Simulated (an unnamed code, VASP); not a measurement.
# HfS2 in two plane-wave programs, part 2 of 3

One calculation is typed for both programs; each brings its own data sets. How far apart do they land? Of the first pair: The structure shown is the start of the unnamed-code relaxation below; VASP solves that cell, so the two are compared at the walk's first step.

VASP 6.6.1 and the unnamed code.

So far: The starting structure; the unnamed code: relaxation, PBE, spin-orbit coupling.

## 3. VASP: single point, PBE, spin-orbit coupling, start cell, pair 1

Level of this step: PBE, spin-orbit coupling; plane waves and PAW (Hf_pv, S) (VASP).

The same cell, functional and mesh now go to VASP, with its own data sets.

Lines of VASP's logs that name or quote its potential files are left out.

INCAR

```
SYSTEM = HfS2
PREC = Accurate
ENCUT = 400
EDIFF = 1E-06
NELM = 200
ISMEAR = 0
SIGMA = 0.01
LREAL = .FALSE.
ALGO = Normal
GGA = PE
LNONCOLLINEAR = .TRUE.
MAGMOM = 0 0 0 0 0 0 0 0 0
NBANDS = 34
GGA_COMPAT = .FALSE.
LASPH = .TRUE.
LSORBIT = .TRUE.
LMAXMIX = 4
LORBIT = 11
LWAVE = .FALSE.
LCHARG = .FALSE.
ISIF = 2
EFERMI = MIDGAP
KPAR = 2
```

POSCAR

```
HfS2
1.0
    3.6312330000      0.0000000000      0.0000000000
   -1.8156160000      3.1447400000      0.0000000000
    0.0000000000      0.0000000000      6.8250710000
Hf S
1 2
Direct
    0.0000000000      0.0000000000      0.0000000000
    0.6666665361      0.3333334393      0.7891355269
    0.3333331885      0.6666665607      0.2108644731
```

KPOINTS

```
Automatic mesh
0
Gamma
9 9 4
0 0 0
```

The projector-augmented-wave data sets are Hf_pv and S (PBE family, release 64).

Started as:

```console
$ mpirun -np 2 vasp_ncl
```

Numbers of over 12 decimals in the logs are rounded to 6 here.

Output:

```text
[banner, memory and clock lines left out]
running    2 mpi-ranks, on    1 nodes
 distrk:  each k-point on    1 cores,    2 groups
 distr:  one band on    1 cores,    1 groups

 POSCAR found type information on POSCAR HfS
 POSCAR found :  2 types and       3 ions
 LDA part: xc-table for (Slater+PW92), standard interpolation
 POSCAR, INCAR and KPOINTS ok, starting setup
 FFT: planning ... GRIDC
 FFT: planning ... GRID_SOFT
 FFT: planning ... GRID
 WAVECAR not read
 entering main loop
       N       E                     dE             d eps       ncg     rms          rms(c)
DAV:   1     0.977936519314E+02    0.97794E+02   -0.91456E+03  3204   0.923E+02
DAV:   2    -0.181271725431E+02   -0.11592E+03   -0.11109E+03  3782   0.236E+02
DAV:   3    -0.252825090158E+02   -0.71553E+01   -0.70891E+01  3718   0.512E+01
DAV:   4    -0.254331109550E+02   -0.15060E+00   -0.15040E+00  3978   0.861E+00
DAV:   5    -0.254364381864E+02   -0.33272E-02   -0.33265E-02  3810   0.123E+00    0.557E+01
DAV:   6    -0.236731645394E+02    0.17633E+01   -0.37882E+00  3302   0.107E+01    0.386E+01
DAV:   7    -0.235807898359E+02    0.92375E-01   -0.93079E-01  3732   0.610E+00    0.188E+01
DAV:   8    -0.236089367127E+02   -0.28147E-01   -0.14116E-01  3856   0.200E+00    0.317E+00
DAV:   9    -0.235788753677E+02    0.30061E-01   -0.95201E-02  3330   0.178E+00    0.956E-01
DAV:  10    -0.235790157446E+02   -0.14038E-03   -0.15491E-02  3808   0.702E-01    0.483E-01
DAV:  11    -0.235790605481E+02   -0.44804E-04   -0.67571E-04  3570   0.154E-01    0.121E-01
DAV:  12    -0.235790895577E+02   -0.29010E-04   -0.30772E-05  3762   0.386E-02    0.681E-02
DAV:  13    -0.235791070997E+02   -0.17542E-04   -0.20377E-05  3168   0.285E-02    0.614E-02
DAV:  14    -0.235791099223E+02   -0.28226E-05   -0.12173E-05  3696   0.203E-02    0.128E-02
DAV:  15    -0.235791117385E+02   -0.18162E-05   -0.21528E-06  3012   0.106E-02    0.715E-03
DAV:  16    -0.235791118822E+02   -0.14369E-06   -0.14032E-07  2384   0.265E-03
   1 F= -.23579112E+02 E0= -.23579112E+02  d E =0.000000E+00  mag=    -0.0000     0.0000    -0.0000
```

Parts of OUTCAR (step 3):

```text
ion  position               nearest neighbor table
   1  0.000  0.000  0.000-   3 2.54   2 2.54   3 2.54   2 2.54   2 2.54   3 2.54
   2  0.667  0.333  0.789-   1 2.54   1 2.54   1 2.54
   3  0.333  0.667  0.211-   1 2.54   1 2.54   1 2.54

  LATTYP: Found a hexagonal cell.
 ALAT       =     3.6312330000
 C/A-ratio  =     1.8795464240

 Subroutine GETGRP returns: Found 12 space group operations
 (whereof 12 operations were pure point group operations)

The static configuration has the point symmetry D_3d.

 Found     43 irreducible k-points:

   k-points           NKPTS =     43   k-points in BZ     NKDIM =     43   number of bands    NBANDS=     34

   dimension x,y,z NGX =    24 NGY =   24 NGZ =   48
   dimension x,y,z NGXF=    48 NGYF=   48 NGZF=   96

   ENCUT  =  400.0 eV  29.40 Ry    5.42 a.u.   5.92  5.92 11.13*2*pi/ulx,y,z

   NELECT =      22.0000    total number of electrons

 k-points in reciprocal lattice and weights: Automatic mesh
   0.00000000  0.00000000  0.00000000       0.003
   0.11111111  0.00000000  0.00000000       0.019
   0.22222222  0.00000000  0.00000000       0.019
   0.33333333  0.00000000  0.00000000       0.019
   0.44444444  0.00000000  0.00000000       0.019
   0.11111111  0.11111111  0.00000000       0.019
   0.22222222  0.11111111  0.00000000       0.037
   0.33333333  0.11111111  0.00000000       0.037
   0.44444444  0.11111111  0.00000000       0.019
[...]
0.33333333  0.22222222  0.50000000       0.037
   0.33333333  0.33333333  0.50000000       0.006

 average (electrostatic) potential at core
       1 -40.6393       2 -88.5307       3 -88.5307

 E-fermi :   2.4761

 k-point     1 :       0.0000    0.0000    0.0000
  band No.  band energies     occupation
    ...
     18       1.3007      1.00000
     19       1.7619      1.00000
     20       1.7619      1.00000
     21       1.8836      1.00000
     22       1.8836      1.00000
     23       3.8444      0.00000
     24       3.8444      0.00000
     25       3.8856      0.00000
     26       3.8856      0.00000
     27       4.5758      0.00000
    ...

 k-point     2 :       0.1111    0.0000    0.0000
  band No.  band energies     occupation
    ...
     18       0.9733      1.00000
     19       1.4523      1.00000
     20       1.4523      1.00000
     21       1.5518      1.00000
     22       1.5518      1.00000
     23       3.8779      0.00000
     24       3.8779      0.00000
     25       4.2742      0.00000
     26       4.2742      0.00000
     27       4.8084      0.00000
    ...

 k-point     3 :       0.2222    0.0000    0.0000
  band No.  band energies     occupation
    ...
     18      -0.3653      1.00000
     19       1.0027      1.00000
     20       1.0027      1.00000
     21       1.5024      1.00000
     22       1.5024      1.00000
     23       3.6067      0.00000
     24       3.6067      0.00000
     25       4.9609      0.00000
     26       4.9609      0.00000
     27       5.3103      0.00000
    ...

  Total        0.4500409      0.4500409      0.3660897      0.0000001      0.0000000      0.0000000
  in kB        9.2515938      9.2515936      7.5257899      0.0000015      0.0000000      0.0000000
  external PRESSURE =       8.6763258 kB  Pullay stress =       0.0000000 kB

  energy-cutoff  :      400.00
  volume of cell :       77.94
      direct lattice vectors                 reciprocal lattice vectors
     3.631233000  0.000000000  0.000000000     0.275388553  0.158995612  0.000000000
    -1.815616000  3.144740000  0.000000000     0.000000000  0.317991312  0.000000000
     0.000000000  0.000000000  6.825071000     0.000000000  0.000000000  0.146518622

 POSITION                                       TOTAL-FORCE (eV/Angst)
 -----------------------------------------------------------------------------------
      0.00000      0.00000      0.00000        -0.000000      0.000000      0.000000
      1.81562      1.04825      5.38591        -0.000000     -0.000000     -0.136128
     -0.00000      2.09649      1.43917         0.000000      0.000000      0.136128
 -----------------------------------------------------------------------------------
    total drift:                                0.000525     -0.000000     -0.000000

  FREE ENERGIE OF THE ION-ELECTRON SYSTEM (eV)
  ---------------------------------------------------
  free  energy   TOTEN  =       -23.5791118822 eV

  energy  without entropy=      -23.5791118822  energy(sigma->0) =      -23.57911188

 Spin-Orbit-Coupling matrix elements
 Ion:    1  E_soc:     -1.2842589
 Ion:    2  E_soc:     -0.0030357
 Ion:    3  E_soc:     -0.0030357

 total charge
# of ion       s       p       d       tot
------------------------------------------
    1        0.311   6.577   1.439   8.327
    2        1.341   2.430   0.000   3.772
    3        1.341   2.430   0.000   3.772
--------------------------------------------------
tot          2.994  11.438   1.439  15.870

 magnetization (x)
# of ion       s       p       d       tot
------------------------------------------
    1        0.000   0.000   0.000   0.000
    2       -0.000  -0.000   0.000  -0.000
    3        0.000   0.000   0.000   0.000
--------------------------------------------------
tot         -0.000  -0.000   0.000  -0.000

 magnetization (y)
# of ion       s       p       d       tot
------------------------------------------
    1        0.000   0.000   0.000   0.000
    2        0.000  -0.000   0.000  -0.000
    3        0.000   0.000   0.000   0.000
--------------------------------------------------
tot          0.000  -0.000   0.000  -0.000

 magnetization (z)
# of ion       s       p       d       tot
------------------------------------------
    1       -0.000   0.000   0.000   0.000
    2        0.000   0.000   0.000   0.000
    3        0.000   0.000   0.000   0.000
--------------------------------------------------
tot         -0.000   0.000   0.000   0.000

[... 3 further parts left out ...]
```

The run ends at a pressure of 0.87 GPa, with forces up to 0.14 eV/Å.

## 4. Side by side

Known differences besides the potentials themselves: spin-orbit coupling enters by fully relativistic files in the unnamed code and inside the spheres in VASP; fixed occupations in the unnamed code, narrow Gaussian smearing in VASP; the data sets hold 38 valence electrons in the unnamed code (on its fully relativistic PAW (standard-fr) files) and 22 in VASP; the cutoff is 420 eV in the unnamed code and 400 eV in VASP. Total energies have different zeros and are not compared.

Forces (eV/Å; atoms numbered as in POSCAR):

```csv
atom,"unnamed code x, y, z","VASP x, y, z"
Hf1,"0.000, 0.000, 0.000","0.000, 0.000, 0.000"
S2,"0.000, 0.000, -0.185","0.000, 0.000, -0.136"
S3,"0.000, 0.000, 0.185","0.000, 0.000, 0.136"
```

The forces differ by 23 meV/Å r.m.s., which is 35.5 % of the r.m.s. force of 0.064 eV/Å (both taken over all components).

## 5. What the set-up changes

Further runs change the set-up of one program: the unnamed code's method, potentials or start, or VASP's data sets, cutoff or form of LDA. The table gives that difference for each run.

```csv
run,r.m.s. force difference (meV/Å)
as above,23
VASP with the data sets Hf_sv and S and a cutoff of 520 eV,18
```

## 6. The unnamed code: relaxation, PBE, spin-orbit coupling

This run makes the geometry at which the two programs are then compared.

The structure compared here is the end of the unnamed-code relaxation.

This is the run of step 2 again, met here at its other cell.

## 7. VASP: single point, PBE, spin-orbit coupling, cell relaxed in part, pair 2

The same cell, functional and mesh now go to VASP, with its own data sets.

INCAR: that of step 3 with these lines changed.

```diff
@@ -2,3 +2,3 @@
 PREC = Accurate
-ENCUT = 400
+ENCUT = 500
 EDIFF = 1E-06
```

POSCAR

```
HfS2
1.0
    3.6485200229      0.0000000000      0.0000000000
   -1.8242600114      3.1597110261      0.0000000000
    0.0000000000      0.0000000000      6.7605462496
Hf S
1 2
Direct
    0.0000000000      0.0000000000      0.0000000000
    0.6666666667      0.3333333333      0.7860040377
    0.3333333333      0.6666666667      0.2139959623
```

KPOINTS is that of step 3.

Started as:

```console
$ mpirun -np 2 vasp_ncl
```

Output:

```text
[... set-up lines as in an earlier step ...]
 entering main loop
       N       E                     dE             d eps       ncg     rms          rms(c)
DAV:   1     0.114494404585E+03    0.11449E+03   -0.10231E+04  2996   0.110E+03
DAV:   2    -0.166326660851E+02   -0.13113E+03   -0.12525E+03  3780   0.265E+02
DAV:   3    -0.252926886963E+02   -0.86600E+01   -0.85860E+01  3742   0.576E+01
DAV:   4    -0.254769760458E+02   -0.18429E+00   -0.18403E+00  4012   0.964E+00
[...]
DAV:  14    -0.235831888804E+02   -0.27656E-05   -0.12073E-05  3706   0.203E-02    0.118E-02
DAV:  15    -0.235831906503E+02   -0.17698E-05   -0.21494E-06  3110   0.107E-02    0.659E-03
DAV:  16    -0.235831907963E+02   -0.14599E-06   -0.14677E-07  2376   0.274E-03
   1 F= -.23583191E+02 E0= -.23583191E+02  d E =0.000000E+00  mag=    -0.0000     0.0000    -0.0000
```

Parts of OUTCAR (step 7):

```text
  Total       -0.1813113     -0.1813113     -0.1510734     -0.0000000      0.0000000      0.0000000
  in kB       -3.7272587     -3.7272587     -3.1056508     -0.0000000      0.0000000      0.0000000
  external PRESSURE =      -3.5200561 kB  Pullay stress =       0.0000000 kB

 POSITION                                       TOTAL-FORCE (eV/Angst)
 -----------------------------------------------------------------------------------
      0.00000      0.00000      0.00000         0.000000      0.000000      0.000000
      1.82426      1.05324      5.31382         0.000000      0.000000      0.050757
     -0.00000      2.10647      1.44673        -0.000000     -0.000000     -0.050757
 -----------------------------------------------------------------------------------
    total drift:                               -0.000000      0.000000     -0.000000

  FREE ENERGIE OF THE ION-ELECTRON SYSTEM (eV)
  ---------------------------------------------------
  free  energy   TOTEN  =       -23.5831907963 eV

  energy  without entropy=      -23.5831907963  energy(sigma->0) =      -23.58319080

 magnetization (x)
# of ion       s       p       d       tot
------------------------------------------
    1       -0.000   0.000   0.000   0.000
    2       -0.000   0.000   0.000   0.000
    3       -0.000   0.000   0.000   0.000
--------------------------------------------------
tot         -0.000   0.000   0.000   0.000

 magnetization (y)
# of ion       s       p       d       tot
------------------------------------------
    1       -0.000   0.000   0.000  -0.000
    2        0.000   0.000   0.000   0.000
    3        0.000   0.000   0.000   0.000
--------------------------------------------------
tot         -0.000   0.000   0.000   0.000

 magnetization (z)
# of ion       s       p       d       tot
------------------------------------------
    1        0.000   0.000   0.000   0.000
    2        0.000   0.000   0.000   0.000
    3        0.000   0.000   0.000   0.000
--------------------------------------------------
tot          0.000   0.000   0.000   0.000

[... 1 part as in an earlier step ...]

[... 2 further parts left out ...]
[key lines of the parts left out:]
E-fermi :   2.4825
```

The run ends at a pressure of -0.35 GPa, with forces up to 0.051 eV/Å.

## 8. Side by side

What differs besides the data sets and the points named for the pairs above, as far as they apply: the data sets hold 38 valence electrons in the unnamed code (on its fully relativistic PAW (standard-fr) files) and 22 in VASP; the cutoff is 420 eV in the unnamed code and 500 eV in VASP; the unnamed code's pressure holds a Pulay correction, VASP's none. Total energies have different zeros and are not compared.

Compared:

```csv
quantity,unnamed code,VASP,difference
pressure (GPa),0.04,-0.35,+0.39
gap on the k mesh (eV),1.197,1.196,+0.001
```

Forces (eV/Å; atoms numbered as in POSCAR):

```csv
atom,"unnamed code x, y, z","VASP x, y, z"
Hf1,"0.000, 0.000, 0.000","0.000, 0.000, 0.000"
S2,"0.000, 0.000, 0.000","0.000, 0.000, 0.051"
S3,"0.000, 0.000, 0.000","0.000, 0.000, -0.051"
```

The forces differ by 24 meV/Å r.m.s., where the r.m.s. force is 0.000 eV/Å in the unnamed code and 0.024 eV/Å in VASP: the atoms lie near their places of rest in the unnamed code, so a percentage would say little (all taken over all components). A gap on the mesh is an upper bound, since the band edges may lie between its points.

(Part 2 of 3 ends here.)

[Lines on the potential files, build, host, timing and source positions are cut from VASP's logs without a mark.]

[Logs are printed without paths, hosts, clocks, repeated set-up lines and the standing remarks that a program may print on its own settings, such as how far it seeks lower states.]

[Hosts, paths, dates, database ids (printed as entryN), source tags and the programs' standing remarks are cut or masked in the printed files.]

[VASP runs that did not converge can be left out without a line of their own.]
